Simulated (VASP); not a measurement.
Wanted: the native input for a VASP 6.6.1 run.

| Property | Result |
| --- | --- |
| Task | single point |
| Functional | PBEsol |
| Potentials or basis | VASP PAW PBE potentials, release 64 (K_sv, Na_pv) |
| Cutoff | 520 eV |
| k mesh | 3 × 3 × 3 |
| Occupations | gaussian, width 0.05 eV |
| Spin | no spin polarisation |
| Dipole correction | no |
| Further INCAR settings | ALGO = Normal; EDIFF = 1e-06; NBANDS = 25 |

The structure of K3Na lies in POSCAR:

```
K3Na
1.0
    6.3388500000      0.0854300000      0.0006500000
    0.0854300000      6.4734100000     -0.0856000000
    0.0006500000     -0.0856000000      6.1869200000
K Na
3 1
Direct
    0.0110800000      0.4925300000      0.5054000000
    0.4925000000      0.9972000000      0.4967400000
    0.4977300000      0.5058200000      0.9874600000
    0.9972800000      0.0109100000      0.0032200000
```

The cell comes from a database or a generator and needn't be the stable form of this composition.

One way to write it, as run:

INCAR

```
SYSTEM = K3Na
PREC     = Accurate       ! precision mode
ENCUT    = 520            ! plane-wave cutoff, eV
EDIFF    = 1E-6           ! SCF threshold, eV
ISMEAR   = 0              ! smearing method
SIGMA    = 0.05           ! smearing width, eV
LREAL    = .False.        ! projectors in reciprocal space
LASPH    = .True.         ! aspherical terms in the spheres
NELM     = 100            ! most SCF steps
ALGO     = Normal         ! electronic algorithm
ISIF     = 2              ! what is computed and relaxed
LWAVE    = .False.        ! write WAVECAR
LCHARG   = .True.         ! write CHGCAR
GGA      = PS             ! functional
LELF     = .True.         ! ELF
LVHAR    = .True.       
NBANDS   = 25             ! bands
```

KPOINTS

```
Automatic mesh
0
Gamma
  3 3 3
  0 0 0
```

Potentials or basis: VASP PAW PBE potentials, release 64 (K_sv, Na_pv).

Command:

```bash
$ cat potpaw_PBE.64/K_sv/POTCAR potpaw_PBE.64/Na_pv/POTCAR > POTCAR
$ mpirun -np 1 vasp_std > vasp.out
```

It gave:

```yaml
Pressure: -0.1 GPa
Largest_force: 0.081 eV/Å
Band_gap_on_the_k_mesh: none (metal or under the smearing width)
```

Caveat: the PAW data sets were made with another functional, which shifts forces and pressure a little.

Wall time 39 s on 1 thread of Intel(R) Xeon(R) Platinum 8488C (Sapphire Rapids), on a shared host, peak memory 0.31 GiB.
